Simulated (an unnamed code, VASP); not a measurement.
# Cu3SbS4: VASP beside the unnamed code

Aim: how closely do two programs agree when they are given the same cell, functional and k mesh?

Method: plane waves, with VASP 6.6.1 beside it; single point at LDA, in the unnamed code.

**1. The starting structure**

Symmetry: I-42m, No. 121, tetragonal system. The conventional cell has a = 5.391 Å, b = 5.391 Å, c = 10.763 Å, α = 90.00°, β = 90.00°, γ = 90.00°. Nearest to Sb lie 4 S at 2.38 Å. Nearest to Cu lie 4 S at 2.33 Å. Nearest to Cu lie 4 S at 2.31 Å. Nearest to S lie 3 Cu at 2.31 to 2.33 Å and 1 Sb at 2.38 Å. Farther neighbours and most contacts between anions are not listed.

**2. The unnamed code: single point, LDA**

The unnamed code runs on its default PAW (the set named soft_2) files.

A single point gives forces, pressure and levels at one fixed geometry, so differences don't come from the geometry; what else differs is listed under the comparison.

Input file input.yaml:

```yaml
crystal:
  lattice:
    - [-2.69555, 2.69555, 5.38165]
    - [2.69555, -2.69555, 5.38165]
    - [2.69555, 2.69555, -5.38165]
  atoms:
    - { symbol: Sb, position: [0.0, 0.0, 0.0] }
    - { symbol: Cu, position: [0.5, 0.5, 0.0] }
    - { symbol: Cu, position: [0.75, 0.25, 0.5] }
    - { symbol: Cu, position: [0.25, 0.75, 0.5] }
    - { symbol: S, position: [0.87469, 0.38315, 0.0] }
    - { symbol: S, position: [0.12531, 0.12531, 0.50846] }
    - { symbol: S, position: [0.38315, 0.87469, 0.0] }
    - { symbol: S, position: [0.61685, 0.61685, 0.49154] }
hamiltonian:
  xc: lda
  pseudopotentials: { kind: paw }
kpoints:
  mp_grid: { grid: [8, 8, 8] }
scf:
  occupations: { method: gaussian, width: 0.01 }
  n_extra_bands: 6
output:
  forces: true
  stress: true
  eigenvalues: true
```

Launch:

```sh
dft run input.yaml --threads 4 --pin off --max-ram 9216MiB --backend cpu --events-out ev --progress --plain --runs-dir out
```

Numbers of over 12 decimals in the logs are rounded to 6 here.

The log of the run:

```text
scf.n_extra_bands = 6 over 48 filled bands (N_el = 96.0): the run solves 54 bands
Engine: dft, aarch64-unknown-linux-gnu
Pseudopotentials: kind: paw
Pseudopotential: Sb, paw, valence charge 15, recommended cutoff 420 eV (normal), Sb.paw
Pseudopotential: Cu, paw, valence charge 19, recommended cutoff 420 eV (normal), Cu.paw
Pseudopotential: S, paw, valence charge 6, recommended cutoff 420 eV (normal), S.paw
Functional definition: SPW92
  exchange = slater_x
  correlation = pw_c
Crystal: 8 atoms, lattice volume = 156.412 Å³
Basis set: ecut = 420 eV, 3001 PW (Γ)
Bands: 54, of which v1, the nominal top of the filled ones, is band 48 counted from 1 (47 counted from 0)
Symmetry: 8 space group operations
Space group: I-42m (ITA 121), of the structure as read, at distance tolerance 5.4e-5 Å
k-points: 59 of 512 (time reversal used)
Non-local potential: Sb, projectors of the file, l = 0: 2, l = 1: 2, l = 2: 2, l = 3: 2
Non-local potential: Cu, projectors of the file, l = 0: 3, l = 1: 2, l = 2: 3, l = 3: 1
Non-local potential: S, projectors of the file, l = 0: 2, l = 1: 2, l = 2: 2
PAW form: soft (Blöchl's): semilocal exchange-correlation on the pseudo side does not see the compensation charge
PAW frozen core: Sb, regenerated for the run's functional, and the local potential with it (the file was generated under x = pbe(κ = 0.804, μ = 0.219515), c = pbe(β = 0.066725))
PAW frozen core: Cu, regenerated for the run's functional, and the local potential with it (the file was generated under x = pbe(κ = 0.804, μ = 0.219515), c = pbe(β = 0.066725))
PAW frozen core: S, regenerated for the run's functional, and the local potential with it (the file was generated under x = pbe(κ = 0.804, μ = 0.219515), c = pbe(β = 0.066725))
PAW one-centre angular grid: Sb, 590 points (default); XC on 64 Gauss nodes
PAW one-centre angular grid: Cu, 590 points (default); XC on 64 Gauss nodes
PAW one-centre angular grid: S, 110 points (default); XC on 64 Gauss nodes
Initial density: superposition of atomic densities (neutral atoms: chi_scale 0, normalization atom), corrected by the library's trained network
Initial wavefunctions: pseudopotential atomic-orbital guess
Functional: x = slater, c = lda
SCF iter   1: F=—  HF=-29482.890820 eV  |F-HF|=—  |Δ(HF+E_count)|=         —  Δρ=1.20e-2  dr2=1.23e-1  ethr=1.77e-3  ⟨swp⟩=6.9  Hψ=13082  notcnv=0
preconditioner: auto → Resta (q_TF=auto, 2.515 Å⁻¹)  ε∞=11.2  [insulator: Δε(μ)=0.019 eV  Ē_g=7.337 eV  σ=0.010 eV  W_gap=0.78  n_scr=36 (ndim 8)  ℏωp=23.4 eV  f_vac=0.046  D(μ)=0.35/eV (n_scr^D=0)  ε∞_Penn≈11.2]
SCF iter   2: F=—  HF=-29482.883812 eV  |F-HF|=—  |Δ(HF+E_count)|=   7.01e-3  Δρ=9.34e-3  dr2=1.14e-1  ethr=1.28e-4  ⟨swp⟩=2.0  Hψ=6859  notcnv=0  defer=106
SCF iter   3: F=—  HF=-29482.860645 eV  |F-HF|=—  |Δ(HF+E_count)|=   2.32e-2  Δρ=4.34e-3  dr2=1.66e-2  ethr=1.19e-4  ⟨swp⟩=2.0  Hψ=4526  notcnv=0  defer=106
SCF iter   4: F=—  HF=-29482.856533 eV  |F-HF|=—  |Δ(HF+E_count)|=   4.11e-3  Δρ=1.18e-3  dr2=1.36e-3  ethr=1.73e-5  ⟨swp⟩=2.0  Hψ=4315  notcnv=0  defer=106
SCF iter   5: F=—  HF=-29482.856631 eV  |F-HF|=—  |Δ(HF+E_count)|=   9.81e-5  Δρ=1.34e-3  dr2=1.91e-3  ethr=1.42e-6  ⟨swp⟩=2.6  Hψ=6130  notcnv=0  defer=106
SCF iter   6: F=—  HF=-29482.856287 eV  |F-HF|=—  |Δ(HF+E_count)|=   3.44e-4  Δρ=1.38e-4  dr2=2.61e-5  ethr=1.42e-6  ⟨swp⟩=2.0  Hψ=4501  notcnv=0  defer=106
SCF iter   7: F=—  HF=-29482.856385 eV  |F-HF|=—  |Δ(HF+E_count)|=   9.77e-5  Δρ=5.38e-5  dr2=3.95e-6  ethr=2.72e-8  ⟨swp⟩=2.6  Hψ=5595  notcnv=0  defer=106
SCF iter   8: F=—  HF=-29482.856385 eV  |F-HF|=—  |Δ(HF+E_count)|=   2.58e-8  Δρ=1.75e-5  dr2=4.00e-7  ethr=4.12e-9  ⟨swp⟩=2.0  Hψ=4157  notcnv=0  defer=106
SCF iter   9: F=-29482.856385 eV  HF=-29482.856385 eV  |F-HF|=9.69e-8  |Δ(HF+E_count)|=   1.63e-8  Δρ=8.07e-6  dr2=8.23e-8  ethr=1.04e-10  ⟨swp⟩=9.3  Hψ=12690  notcnv=0
SCF 1 converged in 9 iterations: F = -29482.856385 eV  dr2 = 8.23e-8
  greatest PAW one-centre occupation: 1.000 electrons in one spin orbital (limit 2), on the Cu atom at site 1 (counted from 0), in its partial waves of l = 0
SCF converged after 9 iterations
Free energy (F): -29482.856385 eV
Harris-Foulkes:  -29482.856385 eV  (|F-HF|=9.69e-8)
Internal energy: -29482.856355 eV  (E = F + TS)
E sigma→0 (E₀):  -29482.856370 eV
Entropy (-TS):   -0.000029 eV (-0.004 meV/atom)
Fermi energy:    8.417410 eV
--- Per-component energies (eV) ---
  E_band       = -1690.023252
  E_kinetic    = 1537.867684
  E_local      = -19082.344657  (includes V_loc(G=0)·N_el)
  E_nonlocal   = 1688.907503
  E_hartree    = 8431.235257
  E_xc         = -786.549165
  E_vxc        = -790.349300  (∫ρ·V_xc dr)
  E_paw        = -11499.916605  (= ΣΔE_a)
  E_vpaw       = -1906.606457  (= ΣTr[D̂ρ^β])
  E_aug_tail   = 0.000599  (compensation charges beyond the density's cutoff)
  E_ewald      = -9774.577565
  E_core_change = 2.520594  (= ΣΔE_core)
  E_smearing   = -0.000029  (= −TS)
  E_closure    = 0.000000  (closes the sum)
  Σ components = -29482.856385   (vs F -29482.856385, Δ=0.00e0)
--- Forces (eV/Å), atoms counted from 1 ---
  atom   1  Sb    -0.00000000     0.00000000     0.00000000
  atom   2  Cu    -0.00000000     0.00000000     0.00000000
  atom   3  Cu    -0.00000000     0.00000000     0.00000000
  atom   4  Cu    -0.00000000    -0.00000000     0.00000000
  atom   5  S      0.53420352    -0.53420352     0.52415492
  atom   6  S      0.53420352     0.53420352    -0.52415492
  atom   7  S     -0.53420352     0.53420352     0.52415492
  atom   8  S     -0.53420352    -0.53420352    -0.52415492
  max |Σ_I F_I| component: 2.22e-16 eV/Å
--- Stress (GPa, compression-positive) ---
       -4.083687       0.000000       0.000000
        0.000000      -4.083687      -0.000000
        0.000000      -0.000000      -3.978426
  P = ⅓ Tr σ = -4.0486 GPa (-40.486 kbar)
--- Band table (eV; the first three rows and the last of 59) ---
  k-point 0: bands = [... 44 lower, 6.8859, 8.1842, 8.4183, 8.4393, 8.4393, 9.8862, 11.2844, 11.2844, ... 2 higher]
  k-point 1: bands = [... 44 lower, 7.0626, 7.6377, 8.1899, 8.4002, 8.8349, 10.2639, 11.1880, 11.2672, ... 2 higher]
  k-point 2: bands = [... 44 lower, 7.0854, 7.4362, 7.6336, 8.2760, 8.9856, 10.8506, 11.1725, 11.2264, ... 2 higher]
  k-point 58: bands = [... 44 lower, 7.1921, 7.1947, 7.4723, 7.4723, 9.3081, 9.9817, 10.0609, 10.0609, ... 2 higher]
```

Run time: 11 s. Hardware: 4 threads of Arm Neoverse V2, shared host; peak memory 0.68 GiB; 42 s of CPU time.

Reading the cycles: dr2 is the Hartree energy of the density residual (eV), the measure of convergence; HF is the Harris–Foulkes estimate of the energy, which meets the free energy F at convergence.

The run ends at a pressure of -4.05 GPa, with forces up to 0.92 eV/Å.

**3. VASP: single point, LDA**

The same cell, functional (in two slightly different forms), mesh and smearing now go to VASP, with its own data sets and cutoff.

Lines of VASP's logs that name or quote its potential files are left out.

Input file INCAR:

```
SYSTEM = Cu3SbS4
PREC = Accurate
ENCUT = 400
EDIFF = 1E-07
NELM = 100
ISMEAR = 0
SIGMA = 0.01
LREAL = .FALSE.
ALGO = Normal
GGA = CA
NBANDS = 39
LORBIT = 11
LWAVE = .FALSE.
LCHARG = .FALSE.
KPAR = 4
```

Input file POSCAR:

```
Cu3SbS4
1.0
   -2.6955500000      2.6955500000      5.3816500000
    2.6955500000     -2.6955500000      5.3816500000
    2.6955500000      2.6955500000     -5.3816500000
Sb Cu S
1 3 4
Direct
    0.0000000000      0.0000000000      0.0000000000
    0.5000000000      0.5000000000      0.0000000000
    0.7500000000      0.2500000000      0.5000000000
    0.2500000000      0.7500000000      0.5000000000
    0.8746900000      0.3831500000      0.0000000000
    0.1253100000      0.1253100000      0.5084600000
    0.3831500000      0.8746900000      0.0000000000
    0.6168500000      0.6168500000      0.4915400000
```

Input file KPOINTS:

```
Automatic mesh
0
Gamma
8 8 8
0 0 0
```

Potentials, in the order of the species: Sb, Cu and S (PBE family, release 64).

Launch:

```sh
mpirun -np 4 vasp_std
```

The log of the run:

```text
[banner, memory and clock lines left out]
running    4 mpi-ranks, on    1 nodes
 distrk:  each k-point on    1 cores,    4 groups
 distr:  one band on    1 cores,    1 groups

 POSCAR found type information on POSCAR SbCuS
 POSCAR found :  3 types and       8 ions
|                                                                             |
|               ----> ADVICE to this user running VASP <----                  |
|                                                                             |
|     You enforced a specific xc type in the INCAR file but a different       |
|     [... a line on the potential file left out ...]
|     I HOPE YOU KNOW WHAT YOU ARE DOING!                                     |
|                                                                             |

 LDA part: xc-table for (Slater(with rela. corr.)+CA(PZ))
 , standard interpolation
 POSCAR, INCAR and KPOINTS ok, starting setup
 FFT: planning ... GRIDC
 FFT: planning ... GRID_SOFT
 FFT: planning ... GRID
 WAVECAR not read
 entering main loop
       N       E                     dE             d eps       ncg     rms          rms(c)
DAV:   1     0.505370990880E+03    0.50537E+03   -0.21667E+04  4602   0.145E+03
DAV:   2     0.270118118994E+02   -0.47836E+03   -0.45990E+03  4707   0.360E+02
DAV:   3    -0.392114009526E+02   -0.66223E+02   -0.64052E+02  6669   0.155E+02
DAV:   4    -0.432272541989E+02   -0.40159E+01   -0.39710E+01  7260   0.407E+01
DAV:   5    -0.432857306302E+02   -0.58476E-01   -0.58389E-01  7255   0.558E+00    0.211E+01
DAV:   6    -0.447574593337E+02   -0.14717E+01   -0.81195E+01  6508   0.157E+02    0.155E+01
DAV:   7    -0.395124216541E+02    0.52450E+01   -0.19027E+01  5887   0.117E+02    0.721E+00
DAV:   8    -0.398202367033E+02   -0.30782E+00   -0.85587E+00  7788   0.381E+01    0.437E+00
DAV:   9    -0.396101653270E+02    0.21007E+00   -0.15619E+00  7011   0.239E+01    0.119E+00
DAV:  10    -0.396154557263E+02   -0.52904E-02   -0.13082E-01  6878   0.964E+00    0.855E-01
DAV:  11    -0.396168304661E+02   -0.13747E-02   -0.24238E-02  7125   0.447E+00    0.752E-01
DAV:  12    -0.396114020732E+02    0.54284E-02   -0.28826E-02  7767   0.358E+00    0.173E-01
DAV:  13    -0.396116718600E+02   -0.26979E-03   -0.48787E-03  7273   0.597E-01    0.993E-02
DAV:  14    -0.396116101928E+02    0.61667E-04   -0.13491E-04  7632   0.154E-01    0.558E-02
DAV:  15    -0.396115647114E+02    0.45481E-04   -0.14633E-04  7750   0.226E-01    0.118E-02
DAV:  16    -0.396115677572E+02   -0.30458E-05   -0.46735E-05  7302   0.567E-02    0.138E-02
DAV:  17    -0.396115674227E+02    0.33454E-06   -0.13513E-06  7273   0.233E-02    0.688E-03
DAV:  18    -0.396115673877E+02    0.34970E-07   -0.24138E-06  7295   0.127E-02    0.358E-03
DAV:  19    -0.396115673247E+02    0.62968E-07   -0.15924E-07  3386   0.664E-03
   1 F= -.39611567E+02 E0= -.39611555E+02  d E =-.244274E-04
```

OUTCAR, selected parts (step 3):

```text
ion  position               nearest neighbor table
   1  0.000  0.000  0.000-   5 2.38   7 2.38   8 2.38   6 2.38
   2  0.500  0.500  0.000-   5 2.33   6 2.33   7 2.33   8 2.33
   3  0.750  0.250  0.500-   5 2.31   6 2.31   8 2.31   7 2.31
   4  0.250  0.750  0.500-   6 2.31   7 2.31   8 2.31   5 2.31
   5  0.875  0.383  0.000-   4 2.31   3 2.31   2 2.33   1 2.38
   6  0.125  0.125  0.508-   3 2.31   4 2.31   2 2.33   1 2.38
   7  0.383  0.875  0.000-   3 2.31   4 2.31   2 2.33   1 2.38
   8  0.617  0.617  0.492-   3 2.31   4 2.31   2 2.33   1 2.38

  LATTYP: Found a body centered tetragonal cell.
 ALAT       =     5.3911000000
 C/A-ratio  =     1.9964942220

 Subroutine GETGRP returns: Found  8 space group operations
 (whereof  8 operations were pure point group operations)

The static configuration has the point symmetry D_2d.

 Found     59 irreducible k-points:

   k-points           NKPTS =     59   k-points in BZ     NKDIM =     59   number of bands    NBANDS=     39

   dimension x,y,z NGX =    48 NGY =   48 NGZ =   48
   dimension x,y,z NGXF=    96 NGYF=   96 NGZF=   96

   ENCUT  =  400.0 eV  29.40 Ry    5.42 a.u.  10.75 10.75 10.75*2*pi/ulx,y,z

   NELECT =      62.0000    total number of electrons

 k-points in reciprocal lattice and weights: Automatic mesh
   0.00000000  0.00000000  0.00000000       0.002
   0.12500000  0.00000000  0.00000000       0.016
   0.25000000  0.00000000  0.00000000       0.016
   0.37500000  0.00000000 -0.00000000       0.016
   0.50000000  0.00000000  0.00000000       0.008
   0.12500000  0.12500000  0.00000000       0.016
   0.25000000  0.12500000 -0.00000000       0.031
   0.37500000  0.12500000  0.00000000       0.031
   0.50000000  0.12500000  0.00000000       0.031
[...]
-0.37500000 -0.37500000  0.37500000       0.004
   0.50000000  0.50000000  0.50000000       0.002

 average (electrostatic) potential at core
       1 -88.5021       2 -64.8739       3 -64.8882       4 -64.8882       5 -86.8487
       6 -86.8487       7 -86.8487       8 -86.8487

 E-fermi :   5.2097

 k-point     1 :       0.0000    0.0000    0.0000
  band No.  band energies     occupation
    ...
     28       3.6603      2.00000
     29       4.9968      2.00000
     30       5.1896      1.99555
     31       5.2100      0.97030
     32       5.2100      0.97014
     33       6.6709      0.00000
     34       8.0818      0.00000
     35       8.0818      0.00000
     36       8.1331      0.00000
     37       9.5931      0.00000
    ...

 k-point     2 :       0.1250    0.0000    0.0000
  band No.  band energies     occupation
    ...
     27       3.4874      2.00000
     28       3.7486      2.00000
     29       4.5788      2.00000
     30       5.0588      2.00000
     31       5.1362      2.00000
     32       5.5945      0.00000
     33       6.8789      0.00000
     34       7.9425      0.00000
     35       8.0161      0.00000
     36       8.3762      0.00000
    ...

 k-point     3 :       0.2500    0.0000    0.0000
  band No.  band energies     occupation
    ...
     27       3.6427      2.00000
     28       3.9007      2.00000
     29       4.1856      2.00000
     30       4.6818      2.00000
     31       4.9700      2.00000
     32       5.9482      0.00000
     33       7.4358      0.00000
     34       7.7090      0.00000
     35       7.8319      0.00000
     36       8.8915      0.00000
    ...

  Total       -3.6236470     -3.6236470     -3.5159240      0.0000000     -0.0000000      0.0000000
  in kB      -37.1181430    -37.1181430    -36.0147024      0.0000000     -0.0000000      0.0000000
  external PRESSURE =     -36.7503295 kB  Pullay stress =       0.0000000 kB

  energy-cutoff  :      400.00
  volume of cell :      156.41
      direct lattice vectors                 reciprocal lattice vectors
    -2.695550000  2.695550000  5.381650000     0.000000000  0.185490902  0.092908309
     2.695550000 -2.695550000  5.381650000     0.185490902  0.000000000  0.092908309
     2.695550000  2.695550000 -5.381650000     0.185490902  0.185490902  0.000000000

 POSITION                                       TOTAL-FORCE (eV/Angst)
 -----------------------------------------------------------------------------------
      0.00000      0.00000      0.00000        -0.000000      0.000000     -0.000000
      0.00000      0.00000      5.38165        -0.000000      0.000000      0.000000
      0.00000      2.69555      2.69082        -0.000000      0.000000     -0.000000
      2.69555      0.00000      2.69082        -0.000000      0.000000      0.000000
     -1.32497      1.32497      6.76925         0.539688     -0.539688      0.529245
      1.37058      1.37058     -1.38760         0.539688      0.539688     -0.529245
      1.32497     -1.32497      6.76925        -0.539688      0.539688      0.529245
      1.32497      1.32497      3.99405        -0.539688     -0.539688     -0.529245
 -----------------------------------------------------------------------------------
    total drift:                                0.000008      0.000008      0.000007

  FREE ENERGIE OF THE ION-ELECTRON SYSTEM (eV)
  ---------------------------------------------------
  free  energy   TOTEN  =       -39.6115673247 eV

  energy  without entropy=      -39.6115428973  energy(sigma->0) =      -39.61155511

 total charge
# of ion       s       p       d       tot
------------------------------------------
    1        1.151   1.150   0.117   2.417
    2        0.375   0.354   9.256   9.986
    3        0.385   0.377   9.255  10.017
    4        0.385   0.377   9.255  10.017
    5        1.328   2.321   0.000   3.649
    6        1.328   2.321   0.000   3.649
    7        1.328   2.321   0.000   3.649
    8        1.328   2.321   0.000   3.649
--------------------------------------------------
tot          7.608  11.540  27.883  47.031

[... 3 further parts left out ...]
```

This run has no spin polarisation, so a moment on Cu, if there is one, isn't seen. The PAW data sets were made with PBE, though LDA sets exist; this is a small mismatch.

**4. Comparison**

Known differences besides the potentials themselves: the two LDA forms differ slightly; the data sets hold 96 valence electrons in the unnamed code (default PAW (the set named soft_2) files) and 62 in VASP; the cutoff is 420 eV in the unnamed code and 400 eV in VASP; the unnamed code makes its cores anew for this functional, VASP keeps those of its PBE data sets; VASP's log shows a relativistic correction to its local exchange, the unnamed code's none. Total energies have different zeros and are not compared.

Compared:

| quantity | unnamed code | VASP | difference |
| --- | --- | --- | --- |
| pressure (GPa) | -4.05 | -3.68 | -0.37 |

Forces (eV/Å; atoms numbered as in POSCAR):

| atom | unnamed code x, y, z | VASP x, y, z |
| --- | --- | --- |
| Sb1 | 0.000, 0.000, 0.000 | 0.000, 0.000, 0.000 |
| Cu2 | 0.000, 0.000, 0.000 | 0.000, 0.000, 0.000 |
| Cu3 | 0.000, 0.000, 0.000 | 0.000, 0.000, 0.000 |
| Cu4 | 0.000, 0.000, 0.000 | 0.000, 0.000, 0.000 |
| S5 | 0.534, -0.534, 0.524 | 0.540, -0.540, 0.529 |
| S6 | 0.534, 0.534, -0.524 | 0.540, 0.540, -0.529 |
| S7 | -0.534, 0.534, 0.524 | -0.540, 0.540, 0.529 |
| S8 | -0.534, -0.534, -0.524 | -0.540, -0.540, -0.529 |

The forces differ by 3.8 meV/Å r.m.s., which is 1.0 % of the r.m.s. force of 0.38 eV/Å (both taken over all components).

**5. Outcome**

```yaml
r_m_s_force_difference_single_point_lda: 1.00 % of the r.m.s. force
```

What this shows: The r.m.s. force difference is 1.00 % of the r.m.s. force (single point, LDA), within the 3 % picked in this series as the mark of a large difference. Such differences can come from data sets, numerical settings and the points named under the comparisons, not from the functional's error against experiment.

[Lines on the potential files, build, host, timing and source positions are cut from VASP's logs without a mark.]

[Logs are printed without paths, hosts, clocks, repeated set-up lines and the standing remarks that a program may print on its own settings, such as how far it seeks lower states.]

[Hosts, paths, dates, database ids (printed as entryN), source tags and the programs' standing remarks are cut or masked in the printed files.]

[VASP's PBE data sets in a run with another functional are called a small mismatch above; for pressures it isn't always small: they can move by 1 GPa and more.]
